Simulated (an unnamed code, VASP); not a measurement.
## B2O3: VASP beside the unnamed code

Aim: how closely do two programs agree when they are given the same cell, functional and k mesh? The cell is taken from a series of runs on this material, whose earlier steps may have relaxed, scaled, displaced or heated it; both programs get it as it stands.

Calculated with the unnamed code; plane waves, with VASP 6.6.1 beside it; PBEsol with D3(BJ) and PBE with D3(BJ).

### 1. Starting point

The structure is orthorhombic, space group Cmc2_1 (No. 36). The conventional cell has a = 7.817 Å, b = 4.618 Å, c = 4.133 Å, α = 90.00°, β = 90.00°, γ = 90.00°. Nearest to B lie 4 O at 1.38 to 1.51 Å. Nearest to O lie 2 B at 1.38 Å. O has 3 B at 1.50 to 1.51 Å nearest. Farther neighbours and most contacts between anions are not listed.

### 2. VASP: relaxation of cell and atoms, PBEsol with D3(BJ)

The relaxed volume is the usual yardstick between codes: in a stiff, nearly cubic crystal its relative difference is about their pressure difference at one cell divided by the bulk modulus.

Lines of VASP's logs that name or quote its potential files are left out.

INCAR

```
SYSTEM = B2O3
PREC = Accurate
ENCUT = 600
EDIFF = 1E-07
NELM = 120
ISMEAR = 0
SIGMA = 0.02
LREAL = .FALSE.
ALGO = Normal
GGA = PS
IVDW = 12
NBANDS = 34
LORBIT = 11
LWAVE = .FALSE.
LCHARG = .FALSE.
ISIF = 3
IBRION = 2
NSW = 80
EDIFFG = -0.005
LASPH = .TRUE.
GGA_COMPAT = .FALSE.
NELMIN = 4
EFERMI = MIDGAP
KPAR = 2
```

POSCAR

```
B2O3
1.0
    3.9086530000     -2.3092250000      0.0000000000
    3.9086530000      2.3092250000      0.0000000000
    0.0000000000      0.0000000000      4.1334280000
B O
4 6
Direct
    0.3244486890      0.0055598843      0.4322055446
    0.6755513110      0.9944401157      0.9322055446
    0.0055598843      0.3244486890      0.9322055446
    0.9944401157      0.6755513110      0.4322055446
    0.2451190334      0.7548809666      0.4998144397
    0.7548809666      0.2451190334      0.9998144397
    0.6605230079      0.9211221266      0.5815863976
    0.3394769921      0.0788778734      0.0815863976
    0.9211221266      0.6605230079      0.0815863976
    0.0788778734      0.3394769921      0.5815863976
```

KPOINTS

```
Automatic mesh
0
Gamma
6 6 6
0 0 0
```

PAW data sets: B and O (PBE family, release 64).

Command:

```
mpirun -np 2 vasp_std
```

Numbers of over 12 decimals in the logs are rounded to 6 here.

The program printed:

```text
[banner, memory and clock lines left out]
running    2 mpi-ranks, on    1 nodes
 distrk:  each k-point on    1 cores,    2 groups
 distr:  one band on    1 cores,    1 groups

 POSCAR found type information on POSCAR B O
 POSCAR found :  2 types and      10 ions
|                                                                             |
|               ----> ADVICE to this user running VASP <----                  |
|                                                                             |
|     You enforced a specific xc type in the INCAR file but a different       |
|     [... a line on the potential file left out ...]
|     I HOPE YOU KNOW WHAT YOU ARE DOING!                                     |
|                                                                             |

 LDA part: xc-table for (Slater+PW92), standard interpolation
 POSCAR, INCAR and KPOINTS ok, starting setup
 FFT: planning ... GRIDC
 FFT: planning ... GRID_SOFT
 FFT: planning ... GRID
 WAVECAR not read
 entering main loop
       N       E                     dE             d eps       ncg     rms          rms(c)
DAV:   1     0.271106569807E+03    0.27111E+03   -0.29423E+04  3536   0.155E+03
DAV:   2    -0.750829799752E+02   -0.34619E+03   -0.33553E+03  4520   0.349E+02
DAV:   3    -0.889524074197E+02   -0.13869E+02   -0.13812E+02  4566   0.689E+01
DAV:   4    -0.890830266315E+02   -0.13062E+00   -0.13048E+00  4472   0.726E+00
DAV:   5    -0.890846716332E+02   -0.16450E-02   -0.16444E-02  4532   0.808E-01    0.155E+01
DAV:   6    -0.840883559650E+02    0.49963E+01   -0.16136E+01  4216   0.237E+01    0.592E+00
DAV:   7    -0.839762657562E+02    0.11209E+00   -0.83733E-01  4536   0.523E+00    0.353E+00
DAV:   8    -0.839390976689E+02    0.37168E-01   -0.19218E-01  4360   0.290E+00    0.647E-01
DAV:   9    -0.839313811395E+02    0.77165E-02   -0.20711E-02  4432   0.111E+00    0.256E-01
DAV:  10    -0.839313132948E+02    0.67845E-04   -0.12114E-02  4464   0.676E-01    0.111E-01
DAV:  11    -0.839313576904E+02   -0.44396E-04   -0.15988E-03  4342   0.309E-01    0.227E-02
DAV:  12    -0.839313592610E+02   -0.15706E-05   -0.14609E-04  4544   0.957E-02    0.980E-03
DAV:  13    -0.839313650405E+02   -0.57794E-05   -0.19177E-05  4382   0.282E-02    0.758E-03
DAV:  14    -0.839313647431E+02    0.29738E-06   -0.28427E-06  4520   0.148E-02    0.155E-03
DAV:  15    -0.839313648034E+02   -0.60306E-07   -0.76974E-07  4416   0.556E-03
   1 F= -.84795114E+02 E0= -.84795114E+02  d E =-.847951E+02
[... from here on, the cycles between the ionic steps are left out ...]
   2 F= -.84795340E+02 E0= -.84795340E+02  d E =-.225580E-03
   3 F= -.84796724E+02 E0= -.84796724E+02  d E =-.161008E-02
   4 F= -.84796872E+02 E0= -.84796872E+02  d E =-.148009E-03
   5 F= -.84797077E+02 E0= -.84797077E+02  d E =-.352852E-03
   6 F= -.84797403E+02 E0= -.84797403E+02  d E =-.325898E-03
   7 F= -.84797689E+02 E0= -.84797689E+02  d E =-.612083E-03
   8 F= -.84797966E+02 E0= -.84797966E+02  d E =-.277108E-03
   9 F= -.84798138E+02 E0= -.84798138E+02  d E =-.448687E-03
  10 F= -.84798231E+02 E0= -.84798231E+02  d E =-.934159E-04
  11 F= -.84798232E+02 E0= -.84798232E+02  d E =-.941594E-04
  12 F= -.84798256E+02 E0= -.84798256E+02  d E =-.234872E-04
  13 F= -.84798256E+02 E0= -.84798256E+02  d E =-.241040E-04
  14 F= -.84798268E+02 E0= -.84798268E+02  d E =-.122435E-04
 trial-energy change:   -0.000012  1 .order   -0.000012   -0.000033    0.000009
 step:   0.6284(harm=  0.6206)  dis= 0.00060  next Energy=   -84.798269 (dE=-0.132E-04)
 bond charge predicted
       N       E                     dE             d eps       ncg     rms          rms(c)
DAV:   1    -0.839277088530E+02   -0.63377E-04   -0.43782E-04  3536   0.124E-01    0.841E-03
DAV:   2    -0.839277083037E+02    0.54933E-06   -0.90562E-06  4576   0.180E-02    0.306E-03
DAV:   3    -0.839277081562E+02    0.14755E-06   -0.44034E-07  4368   0.467E-03    0.111E-03
DAV:   4    -0.839277081170E+02    0.39215E-07   -0.52307E-08  2100   0.156E-03
  15 F= -.84798269E+02 E0= -.84798269E+02  d E =-.132389E-04
 curvature:  -0.62 expect dE=-0.397E-05 dE for cont linesearch -0.796E-10
 trial: gam= 0.16262 g(F)=  0.402E-05 g(S)=  0.237E-05 ort =-0.103E-06 (trialstep = 0.764E+00)
 search vector abs. value=  0.856E-05
 reached required accuracy - stopping structural energy minimisation
```

OUTCAR, selected parts (step 2):

```text
ion  position               nearest neighbor table
   1  0.324  0.006  0.432-   5 1.38   8 1.50  10 1.51   7 1.51
   2  0.676  0.994  0.932-   6 1.38   7 1.50   9 1.51   8 1.51
   3  0.006  0.324  0.932-   6 1.38  10 1.50   8 1.51   9 1.51
   4  0.994  0.676  0.432-   5 1.38   9 1.50   7 1.51  10 1.51
   5  0.245  0.755  0.500-   1 1.38   4 1.38
   6  0.755  0.245  1.000-   2 1.38   3 1.38
   7  0.661  0.921  0.582-   2 1.50   4 1.51   1 1.51
   8  0.339  0.079  0.082-   1 1.50   3 1.51   2 1.51
   9  0.921  0.661  0.082-   4 1.50   2 1.51   3 1.51
  10  0.079  0.339  0.582-   3 1.50   1 1.51   4 1.51

  LATTYP: Found a base centered orthorhombic cell.
 ALAT       =     4.6184500000
 B/A-ratio  =     1.6926254479
 C/A-ratio  =     0.8949816497

 Subroutine GETGRP returns: Found  4 space group operations
 (whereof  2 operations were pure point group operations)

The static configuration has the point symmetry C_1h.
 The point group associated with its full space group is C_2v.

 Found     52 irreducible k-points:

   k-points           NKPTS =     52   k-points in BZ     NKDIM =     52   number of bands    NBANDS=     34

   dimension x,y,z NGX =    36 NGY =   36 NGZ =   36
   dimension x,y,z NGXF=    72 NGYF=   72 NGZF=   72

   ENCUT  =  600.0 eV  44.10 Ry    6.64 a.u.   9.07  9.07  8.26*2*pi/ulx,y,z

   NELECT =      48.0000    total number of electrons

 k-points in reciprocal lattice and weights: Automatic mesh
   0.00000000  0.00000000  0.00000000       0.005
   0.16666667  0.00000000  0.00000000       0.019
   0.33333333 -0.00000000  0.00000000       0.019
   0.50000000  0.00000000  0.00000000       0.009
   0.16666667  0.16666667  0.00000000       0.009
   0.33333333  0.16666667  0.00000000       0.019
   0.50000000  0.16666667  0.00000000       0.019
  -0.33333333  0.16666667  0.00000000       0.019
  -0.16666667  0.16666667  0.00000000       0.009
[...]
-0.33333333  0.33333333  0.50000000       0.009
   0.50000000  0.50000000  0.50000000       0.005

 Edisp (eV)   -0.87062

 average (electrostatic) potential at core
       1 -29.4616       2 -29.4616       3 -29.4616       4 -29.4616       5 -70.4641
       6 -70.4641       7 -72.1158       8 -72.1158       9 -72.1158      10 -72.1158

 E-fermi :   7.0949

 k-point     1 :       0.0000    0.0000    0.0000
  band No.  band energies     occupation
    ...
     20       1.3416      2.00000
     21       1.4051      2.00000
     22       2.1849      2.00000
     23       2.4811      2.00000
     24       2.5473      2.00000
     25      11.3606      0.00000
     26      11.8406      0.00000
     27      12.3709      0.00000
     28      13.2052      0.00000
     29      13.4882      0.00000
    ...

 k-point     2 :       0.1667    0.0000    0.0000
  band No.  band energies     occupation
    ...
     20       1.2577      2.00000
     21       1.3311      2.00000
     22       2.2101      2.00000
     23       2.3061      2.00000
     24       2.5619      2.00000
     25      11.6753      0.00000
     26      11.9971      0.00000
     27      12.3169      0.00000
     28      13.3013      0.00000
     29      13.7075      0.00000
    ...

 k-point     3 :       0.3333   -0.0000    0.0000
  band No.  band energies     occupation
    ...
     20       1.1384      2.00000
     21       1.3799      2.00000
     22       2.1183      2.00000
     23       2.2613      2.00000
     24       2.6082      2.00000
     25      12.1599      0.00000
     26      12.3283      0.00000
     27      12.3741      0.00000
     28      13.4239      0.00000
     29      14.0562      0.00000
    ...

 Edisp (eV)   -0.87056

  Total       0.01210    -0.01091     0.01504     0.00000     0.00000     0.00000
  in kB       0.26187    -0.23613     0.32542     0.00000     0.00000     0.00000
  external pressure =        0.12 kB  Pullay stress =        0.00 kB

  energy-cutoff  :      600.00
  volume of cell :       74.04
      direct lattice vectors                 reciprocal lattice vectors
     3.903452283 -2.300493569  0.000000000     0.128091741 -0.217344663  0.000000000
     3.903452283  2.300493569  0.000000000     0.128091741  0.217344663  0.000000000
     0.000000000  0.000000000  4.122672771     0.000000000  0.000000000  0.242561090

 POSITION                                       TOTAL-FORCE (eV/Angst)
 -----------------------------------------------------------------------------------
      1.28718     -0.73614      1.78235         0.001075     -0.002140      0.001100
      6.51973      0.73614      3.84368        -0.001075      0.002140      0.001100
      1.28718      0.73614      3.84368         0.001075      0.002140      0.001100
      6.51973     -0.73614      1.78235        -0.001075     -0.002140      0.001100
      3.90345      1.15714      2.06911        -0.000000     -0.000691     -0.001615
      3.90345     -1.15714      0.00777        -0.000000      0.000691     -0.001615
      6.18203      0.60250      2.39292         0.001904     -0.002939     -0.000293
      1.62487     -0.60250      0.33158        -0.001904      0.002939     -0.000293
      6.18203     -0.60250      0.33158         0.001904      0.002939     -0.000293
      1.62487      0.60250      2.39292        -0.001904     -0.002939     -0.000293
 -----------------------------------------------------------------------------------
    total drift:                                0.000001     -0.000000     -0.001457

  FREE ENERGIE OF THE ION-ELECTRON SYSTEM (eV)
  ---------------------------------------------------
  free  energy   TOTEN  =       -84.7982694304 eV

  energy  without entropy=      -84.7982694304  energy(sigma->0) =      -84.79826943

 reached required accuracy - stopping structural energy minimisation

 total charge
# of ion       s       p       d       tot
------------------------------------------
    1        0.663   1.346   0.000   2.008
    2        0.663   1.346   0.000   2.008
    3        0.663   1.346   0.000   2.008
    4        0.663   1.346   0.000   2.008
    5        1.541   3.730   0.000   5.272
    6        1.541   3.730   0.000   5.272
    7        1.534   3.710   0.000   5.245
    8        1.534   3.710   0.000   5.245
    9        1.534   3.710   0.000   5.245
   10        1.534   3.710   0.000   5.245
--------------------------------------------------
tot         11.870  27.684   0.000  39.555

[... 3 further parts left out ...]
```

CONTCAR:

```
B2O3
   1.00000000000000
     3.9034522833808118   -2.3004935687422812    0.0000000000000000
     3.9034522833808118    2.3004935687422812    0.0000000000000000
     0.0000000000000000    0.0000000000000000    4.1226727713681379
  B               O
     4     6
Direct
     0.3248722734110797    0.0048817590329301    0.4323276660422643
     0.6751277265889203    0.9951182409670699    0.9323276660422644
     0.0048817590329301    0.3248722734110797    0.9323276660422644
     0.9951182409670699    0.6751277265889203    0.4323276660422643
     0.2485025759103917    0.7514974240896083    0.5018847021427874
     0.7514974240896083    0.2485025759103917    0.0018847021427875
     0.6609171120201636    0.9228174445036753    0.5804291449363446
     0.3390828879798365    0.0771825554963246    0.0804291449363446
     0.9228174445036753    0.6609171120201636    0.0804291449363446
     0.0771825554963246    0.3390828879798365    0.5804291449363446
```

The run keeps the 4 symmetry operations of its start, so it cannot find a distortion of lower symmetry.

[end of part 1 of 2]

[Lines on the potential files, build, host, timing and source positions are cut from VASP's logs without a mark.]

[Logs are printed without paths, hosts, clocks, repeated set-up lines and the standing remarks that a program may print on its own settings, such as how far it seeks lower states.]

[Hosts, paths, dates, database ids (printed as entryN), source tags and the programs' standing remarks are cut or masked in the printed files.]

[VASP runs that did not converge can be left out without a line of their own.]
